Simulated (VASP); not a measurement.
# What goes wrong when the modes of ZrSe2 are computed with a bad input, part 2 of 3

Aim: see how common mistakes in a phonon run show up, on ZrSe2. The starting structure is a computed structure from the Materials Project.

VASP 6.6.1.

## 2. Reference modes (continued)

Level of this step: LDA; plane waves and PAW (Zr_sv, Se) (VASP).

OUTCAR, selected parts (step 2):

```text
ion  position               nearest neighbor table
   1  0.000  0.000  0.000-   2 2.66   3 2.66   2 2.66   3 2.66   3 2.66   2 2.66
   2  0.333  0.667  0.266-   1 2.66   1 2.66   1 2.66
   3  0.667  0.333  0.734-   1 2.66   1 2.66   1 2.66

  LATTYP: Found a hexagonal cell.
 ALAT       =     3.6975232971
 C/A-ratio  =     1.6089422236

 Subroutine GETGRP returns: Found 12 space group operations
 (whereof 12 operations were pure point group operations)

The static configuration has the point symmetry D_3d.

 Found     72 irreducible k-points:

   k-points           NKPTS =     72   k-points in BZ     NKDIM =     72   number of bands    NBANDS=     18

   dimension x,y,z NGX =    28 NGY =   28 NGZ =   42
   dimension x,y,z NGXF=    56 NGYF=   56 NGZF=   84

   ENCUT  =  450.0 eV  33.07 Ry    5.75 a.u.   6.40  6.40 10.29*2*pi/ulx,y,z

   NELECT =      24.0000    total number of electrons

 k-points in reciprocal lattice and weights: Automatic mesh
   0.00000000  0.00000000  0.00000000       0.002
   0.10000000  0.00000000  0.00000000       0.010
   0.20000000  0.00000000  0.00000000       0.010
   0.30000000  0.00000000  0.00000000       0.010
   0.40000000  0.00000000  0.00000000       0.010
   0.50000000  0.00000000  0.00000000       0.005
   0.10000000  0.10000000  0.00000000       0.010
   0.20000000  0.10000000  0.00000000       0.020
   0.30000000  0.10000000  0.00000000       0.020
[...]
0.40000000  0.20000000  0.50000000       0.010
   0.30000000  0.30000000  0.50000000       0.010

 average (electrostatic) potential at core
       1 -78.7118       2 -58.6696       3 -58.6696

  Total       -0.0023766     -0.0023766     -0.0016113     -0.0000000      0.0000000      0.0000000
  in kB       -0.0540584     -0.0540584     -0.0366509     -0.0000000      0.0000000      0.0000000
  external PRESSURE =      -0.0482559 kB  Pullay stress =       0.0000000 kB

  energy-cutoff  :      450.00
  volume of cell :       70.44
      direct lattice vectors                 reciprocal lattice vectors
     3.697523297  0.000000000  0.000000000     0.270451305  0.156145134  0.000000000
    -1.848761649  3.202149106  0.000000000     0.000000000  0.312290267  0.000000000
     0.000000000  0.000000000  5.949101355     0.000000000  0.000000000  0.168092614

 POSITION                                       TOTAL-FORCE (eV/Angst)
 -----------------------------------------------------------------------------------
      0.00000      0.00000      0.00000        -0.000000      0.000000      0.000000
     -0.00000      2.13477      1.58514        -0.000000      0.000000      0.000463
      1.84876      1.06738      4.36397         0.000000     -0.000000     -0.000463
 -----------------------------------------------------------------------------------
    total drift:                               -0.000000     -0.000000      0.000000

 MACROSCOPIC STATIC DIELECTRIC TENSOR (including local field effects in DFT)
 ------------------------------------------------------
           1.000000     0.000000     0.000000
           0.000000     1.000000     0.000000
           0.000000     0.000000     1.000000
 ------------------------------------------------------

 PIEZOELECTRIC TENSOR (including local field effects)  for field in x, y, z        (C/m^2)
          XX          YY          ZZ          XY          YZ          ZX
  --------------------------------------------------------------------------------
  x     0.00000     0.00000     0.00000     0.00000     0.00000     0.00000
  y     0.00000     0.00000     0.00000     0.00000     0.00000     0.00000
  z     0.00000     0.00000     0.00000     0.00000     0.00000     0.00000

 BORN EFFECTIVE CHARGES (including local field effects) (in |e|, cummulative output)
 ---------------------------------------------------------------------------------
 ion    1
    1     3.02294     0.00000     0.00000
    2     0.00000     3.02294     0.00000
    3     0.00000     0.00000     3.02294
 ion    2
    1    -1.51147    -0.00000     0.00000
    2    -0.00000    -1.51147     0.00000
    3     0.00000     0.00000    -1.51147
 ion    3
    1    -1.51147    -0.00000     0.00000
    2    -0.00000    -1.51147     0.00000
    3     0.00000     0.00000    -1.51147

 Eigenvectors and eigenvalues of the dynamical matrix
 ----------------------------------------------------

   1 f  =    7.568374 THz    47.553493 2PiTHz  252.453767 cm-1    31.300264 meV
             X         Y         Z           dx          dy          dz
      0.000000  0.000000  0.000000     0.000000   -0.000000   -0.796076
     -0.000000  2.134766  1.585136     0.000000   -0.000000    0.427939
      1.848762  1.067383  4.363965    -0.000000    0.000000    0.427939

   2 f  =    5.851968 THz    36.768997 2PiTHz  195.200628 cm-1    24.201783 meV
             X         Y         Z           dx          dy          dz
      0.000000  0.000000  0.000000     0.000000   -0.000000   -0.000000
     -0.000000  2.134766  1.585136     0.000000   -0.000000    0.707107
      1.848762  1.067383  4.363965    -0.000000    0.000000   -0.707107

   3 f  =    4.395385 THz    27.617019 2PiTHz  146.614264 cm-1    18.177844 meV
             X         Y         Z           dx          dy          dz
      0.000000  0.000000  0.000000    -0.000000    0.000000   -0.000000
     -0.000000  2.134766  1.585136    -0.675731   -0.208296    0.000000
      1.848762  1.067383  4.363965     0.675731    0.208296   -0.000000

   4 f  =    4.395385 THz    27.617019 2PiTHz  146.614264 cm-1    18.177844 meV
             X         Y         Z           dx          dy          dz
      0.000000  0.000000  0.000000     0.000000   -0.000000   -0.000000
     -0.000000  2.134766  1.585136    -0.208296    0.675731    0.000000
      1.848762  1.067383  4.363965     0.208296   -0.675731   -0.000000

   5 f  =    3.469744 THz    21.801044 2PiTHz  115.738199 cm-1    14.349701 meV
             X         Y         Z           dx          dy          dz
      0.000000  0.000000  0.000000    -0.765859   -0.236080   -0.000000
     -0.000000  2.134766  1.585136     0.404156    0.124583    0.000000
      1.848762  1.067383  4.363965     0.404156    0.124583   -0.000000

   6 f  =    3.469744 THz    21.801044 2PiTHz  115.738199 cm-1    14.349701 meV
             X         Y         Z           dx          dy          dz
      0.000000  0.000000  0.000000    -0.236080    0.765859   -0.000000
     -0.000000  2.134766  1.585136     0.124583   -0.404156    0.000000
      1.848762  1.067383  4.363965     0.124583   -0.404156   -0.000000

   7 f/i=    0.000892 THz     0.005605 2PiTHz    0.029756 cm-1     0.003689 meV
             X         Y         Z           dx          dy          dz
      0.000000  0.000000  0.000000    -0.000000   -0.000000    0.605197
     -0.000000  2.134766  1.585136    -0.000000   -0.000000    0.562911
      1.848762  1.067383  4.363965    -0.000000   -0.000000    0.562911

   8 f/i=    0.030413 THz     0.191091 2PiTHz    1.014468 cm-1     0.125778 meV
             X         Y         Z           dx          dy          dz
      0.000000  0.000000  0.000000     0.188103   -0.567753    0.000000
     -0.000000  2.134766  1.585136     0.178224   -0.537934    0.000000
      1.848762  1.067383  4.363965     0.178224   -0.537934    0.000000

   9 f/i=    0.030413 THz     0.191091 2PiTHz    1.014468 cm-1     0.125778 meV
             X         Y         Z           dx          dy          dz
      0.000000  0.000000  0.000000    -0.567753   -0.188103   -0.000000
     -0.000000  2.134766  1.585136    -0.537934   -0.178224   -0.000000
      1.848762  1.067383  4.363965    -0.537934   -0.178224   -0.000000

 MACROSCOPIC STATIC DIELECTRIC TENSOR IONIC CONTRIBUTION
 ------------------------------------------------------
           8.231607     0.000000     0.000000
           0.000000     8.231607    -0.000000
           0.000000    -0.000000     1.732328
 ------------------------------------------------------

 ELASTIC MODULI CONTR FROM IONIC RELAXATION (kBar)
 Direction    XX          YY          ZZ          XY          YZ          ZX
 --------------------------------------------------------------------------------
 XX        -447.8317   -256.2395   -566.3810     -0.0000    255.4134      0.0000
 YY        -256.2395   -447.8317   -566.3810     -0.0000   -255.4134     -0.0000
 ZZ        -566.3810   -566.3810   -911.2358     -0.0000     -0.0000     -0.0000
 XY          -0.0000     -0.0000     -0.0000    -95.7961     -0.0000    232.1653
 YZ         255.4134   -255.4134     -0.0000     -0.0000   -680.9881     -0.0000
 ZX           0.0000     -0.0000     -0.0000    232.1653     -0.0000   -562.6611
 --------------------------------------------------------------------------------

 PIEZOELECTRIC TENSOR IONIC CONTR  for field in x, y, z        (C/m^2)
          XX          YY          ZZ          XY          YZ          ZX
  --------------------------------------------------------------------------------
  x    -0.00000     0.00000    -0.00000    -0.00000     0.00000     0.00000
  y    -0.00000    -0.00000    -0.00000     0.00000     0.00000    -0.00000
  z     0.00000     0.00000     0.00000     0.00000    -0.00000    -0.00000
```

The dielectric tensor of 1.00 in OUTCAR stands for a response that wasn't computed and is no result.

Energies printed during the response cycles are not total energies of the cell.

Reference: the zone-centre modes are A2u 252.5, A1g 195.2, Eg 146.6, Eu 115.7 cm⁻¹.

## 3. Modes with finite displacements, else as the reference

Against step 2 the input has IBRION = 6, NFREE = 2, POTIM = 0.015, no LEPSILON and no LPEAD (also changed: NSW).

INCAR

```
SYSTEM = ZrSe2
PREC = Accurate
ENCUT = 450
EDIFF = 1E-08
NELM = 100
ISMEAR = 0
SIGMA = 0.03
LREAL = .FALSE.
ALGO = Normal
GGA = CA
NBANDS = 18
LASPH = .TRUE.
LORBIT = 11
LWAVE = .FALSE.
LCHARG = .FALSE.
KPAR = 4
IBRION = 6
NFREE = 2
POTIM = 0.015
NSW = 1
ISIF = 2
```

POSCAR

```
ZrSe2
1.0
    3.6975232971      0.0000000000      0.0000000000
   -1.8487616485      3.2021491063      0.0000000000
    0.0000000000      0.0000000000      5.9491013554
Zr Se
1 2
Direct
    0.0000000000      0.0000000000      0.0000000000
    0.3333333333      0.6666666667      0.2664496670
    0.6666666667      0.3333333333      0.7335503330
```

KPOINTS

```
Automatic mesh
0
Gamma
10 10 6
0 0 0
```

The projector-augmented-wave data sets are Zr_sv and Se (LDA family, release 64).

Started as:

```bash
$ mpirun -np 4 vasp_std
```

The log of the run:

```text
[... set-up lines as in an earlier step ...]
 entering main loop
       N       E                     dE             d eps       ncg     rms          rms(c)
[... 15 cycles as in an earlier step ...]
   1 F= -.21656584E+02 E0= -.21656484E+02  d E =-.199015E-03
[... from here on, the cycles between the ionic steps are left out ...]
   2 F= -.21656269E+02 E0= -.21656174E+02  d E =-.190502E-03
   3 F= -.21656269E+02 E0= -.21656174E+02  d E =-.190476E-03
   4 F= -.21655061E+02 E0= -.21654963E+02  d E =-.195264E-03
   5 F= -.21655061E+02 E0= -.21654963E+02  d E =-.195271E-03
   6 F= -.21656154E+02 E0= -.21656054E+02  d E =-.201190E-03
   7 F= -.21656154E+02 E0= -.21656054E+02  d E =-.201168E-03
   8 F= -.21655593E+02 E0= -.21655467E+02  d E =-.252278E-03
   9 F= -.21655567E+02 E0= -.21655482E+02  d E =-.170339E-03
 Finite differences progress:
  Degree of freedom:   4/  4
  Displacement:        2/  2
  Total:               8/  8
```

The job ended after 3.3 min (4 MPI ranks of AMD EPYC 7R43, shared host; peak memory 2.1 GiB).

Parts of OUTCAR (step 3):

```text
  Total        0.1378622      0.1378622      0.2214516      0.0000000      0.0000000      0.0000000
  in kB        3.1358263      3.1358263      5.0371590      0.0000000      0.0000000      0.0000000
  external PRESSURE =       3.7696039 kB  Pullay stress =       0.0000000 kB

 POSITION                                       TOTAL-FORCE (eV/Angst)
 -----------------------------------------------------------------------------------
      0.00000      0.00000      0.00000         0.000000      0.000000     -0.102019
     -0.00000      2.13477      1.57014        -0.000000      0.000000      0.135068
      1.84876      1.06738      4.36397         0.000000      0.000000     -0.033048
 -----------------------------------------------------------------------------------
    total drift:                                0.000000     -0.000000      0.000038

  FREE ENERGIE OF THE ION-ELECTRON SYSTEM (eV)
  ---------------------------------------------------
  free  energy   TOTEN  =       -21.6555667368 eV

  energy  without entropy=      -21.6553963979  energy(sigma->0) =      -21.65548157

[... 2 parts as in an earlier step ...]

[... 1 further part left out ...]
[key lines of the parts left out:]
E-fermi :   5.2970
```

The last energy, forces and stress in OUTCAR belong to the last displaced cell, not to that of POSCAR.

With finite displacements, else as the reference the modes are A2u 252.3, A1g 195.2, Eg 146.6, Eu 114.7 cm⁻¹; the largest shift is -1.0 cm⁻¹, in Eu, from the reference.

## 4. Modes with a loose electronic threshold

A slip made on purpose: a loose electronic threshold. Against step 2 the input has EDIFF = 1E-04, IBRION = 6, NFREE = 2, POTIM = 0.015, no LEPSILON and no LPEAD (also changed: NELM and NSW).

INCAR, as its differences from that of step 3:

```diff
@@ -3,4 +3,4 @@
 ENCUT = 450
-EDIFF = 1E-08
-NELM = 100
+EDIFF = 1E-04
+NELM = 60
 ISMEAR = 0
```

POSCAR is that of step 3.

KPOINTS is that of step 3.

Started as:

```bash
$ mpirun -np 4 vasp_std
```

The log of the run:

```text
[... set-up lines as in an earlier step ...]
 entering main loop
       N       E                     dE             d eps       ncg     rms          rms(c)
[... 9 cycles as in an earlier step ...]
DAV:  10    -0.216566266954E+02   -0.21598E-04   -0.13623E-03  3652   0.235E-01    0.102E-01
DAV:  11    -0.216565830592E+02    0.43636E-04   -0.15668E-04  2248   0.689E-02
   1 F= -.21656583E+02 E0= -.21656484E+02  d E =-.198578E-03
[... from here on, the cycles between the ionic steps are left out ...]
   2 F= -.21656275E+02 E0= -.21656179E+02  d E =-.190400E-03
   3 F= -.21656289E+02 E0= -.21656194E+02  d E =-.189973E-03
   4 F= -.21655112E+02 E0= -.21655014E+02  d E =-.194387E-03
   5 F= -.21655061E+02 E0= -.21654963E+02  d E =-.194862E-03
   6 F= -.21656190E+02 E0= -.21656090E+02  d E =-.200370E-03
   7 F= -.21656154E+02 E0= -.21656054E+02  d E =-.200793E-03
   8 F= -.21655550E+02 E0= -.21655424E+02  d E =-.252237E-03
   9 F= -.21655593E+02 E0= -.21655508E+02  d E =-.169788E-03
 Finite differences progress:
  Degree of freedom:   4/  4
  Displacement:        2/  2
  Total:               8/  8
```

Wall time 1.7 min (4 MPI ranks); peak memory 2.1 GiB; 6.8 min of CPU time.

From OUTCAR (step 4):

```text
  Total        0.1345592      0.1345592      0.2415814      0.0000000      0.0000000      0.0000000
  in kB        3.0606963      3.0606963      5.4950325      0.0000000      0.0000000      0.0000000
  external PRESSURE =       3.8721417 kB  Pullay stress =       0.0000000 kB

 POSITION                                       TOTAL-FORCE (eV/Angst)
 -----------------------------------------------------------------------------------
      0.00000      0.00000      0.00000        -0.000000      0.000000     -0.097659
     -0.00000      2.13477      1.57014         0.000000     -0.000000      0.132769
      1.84876      1.06738      4.36397        -0.000000      0.000000     -0.035110
 -----------------------------------------------------------------------------------
    total drift:                                0.000225     -0.000006      0.001728

  FREE ENERGIE OF THE ION-ELECTRON SYSTEM (eV)
  ---------------------------------------------------
  free  energy   TOTEN  =       -21.6555926967 eV

  energy  without entropy=      -21.6554229091  energy(sigma->0) =      -21.65550780

[... 2 parts as in an earlier step ...]

[... 1 further part left out ...]
[key lines of the parts left out:]
E-fermi :   5.2961
```

With a loose electronic threshold the modes are A2u 251.6, A1g 195.2, Eg 145.2, Eu 114.1 cm⁻¹; the largest shift is -1.4 cm⁻¹, in Eg, from finite displacements, else as the reference.

## 5. Modes with low precision and real-space projectors

A slip made on purpose: low precision and real-space projectors. Against step 2 the input has PREC = Low, LREAL = Auto, IBRION = 6, NFREE = 2, POTIM = 0.015, no LEPSILON and no LPEAD (also changed: NELM and NSW).

INCAR, as its differences from that of step 4:

```diff
@@ -1,5 +1,5 @@
 SYSTEM = ZrSe2
-PREC = Accurate
+PREC = Low
 ENCUT = 450
-EDIFF = 1E-04
+EDIFF = 1E-08
 NELM = 60
@@ -7,3 +7,3 @@
 SIGMA = 0.03
-LREAL = .FALSE.
+LREAL = Auto
 ALGO = Normal
```

POSCAR is that of step 4.

KPOINTS is that of step 4.

Started as:

```bash
$ mpirun -np 4 vasp_std
```

The log of the run:

```text
[banner, memory and clock lines left out]
running    4 mpi-ranks, on    1 nodes
[...]
|                                                                             |
|               ----> ADVICE to this user running VASP <----                  |
|                                                                             |
|     You have a (more or less) 'small supercell' and for smaller cells       |
|     it is recommended to use the reciprocal-space projection scheme!        |
|     The real-space optimization is not efficient for small cells and it     |
|     is also less accurate ...                                               |
|     Therefore, set LREAL=.FALSE. in the INCAR file.                         |
|                                                                             |

 LDA part: xc-table for (Slater(with rela. corr.)+CA(PZ))
 , standard interpolation
 POSCAR, INCAR and KPOINTS ok, starting setup
[...]
entering main loop
       N       E                     dE             d eps       ncg     rms          rms(c)
DAV:   1     0.153254852418E+03    0.15325E+03   -0.10951E+04  2592   0.110E+03
DAV:   2    -0.143993920655E+02   -0.16765E+03   -0.16484E+03  3416   0.270E+02
DAV:   3    -0.229121439744E+02   -0.85128E+01   -0.84747E+01  4076   0.555E+01
DAV:   4    -0.231255825850E+02   -0.21344E+00   -0.21318E+00  3682   0.748E+00
[...]
DAV:  13    -0.216534307494E+02    0.17745E-06   -0.10111E-06  3076   0.657E-03    0.270E-03
DAV:  14    -0.216534307728E+02   -0.23378E-07   -0.13087E-07  3496   0.228E-03    0.761E-04
DAV:  15    -0.216534307682E+02    0.46280E-08   -0.25948E-08  2290   0.105E-03
   1 F= -.21653431E+02 E0= -.21653332E+02  d E =-.197902E-03
[... from here on, the cycles between the ionic steps are left out ...]
   2 F= -.21652930E+02 E0= -.21652835E+02  d E =-.189560E-03
   3 F= -.21652930E+02 E0= -.21652836E+02  d E =-.189536E-03
   4 F= -.21650835E+02 E0= -.21650738E+02  d E =-.194282E-03
   5 F= -.21650835E+02 E0= -.21650738E+02  d E =-.194274E-03
   6 F= -.21656193E+02 E0= -.21656093E+02  d E =-.199925E-03
   7 F= -.21656190E+02 E0= -.21656090E+02  d E =-.199886E-03
   8 F= -.21658998E+02 E0= -.21658873E+02  d E =-.249673E-03
   9 F= -.21655347E+02 E0= -.21655262E+02  d E =-.170069E-03
 Finite differences progress:
  Degree of freedom:   4/  4
  Displacement:        2/  2
  Total:               8/  8
```

Run time: 1.9 min. Hardware: 4 MPI ranks; peak memory 1.6 GiB; 7.4 min of CPU time.

[end of part 2 of 3]

[Lines on the potential files, build, host, timing and source positions are cut from VASP's logs without a mark.]

[Logs are printed without paths, hosts, clocks, repeated set-up lines and the standing remarks that a program may print on its own settings, such as how far it seeks lower states.]

[Hosts, paths, dates, database ids (printed as entryN), source tags and the programs' standing remarks are cut or masked in the printed files.]
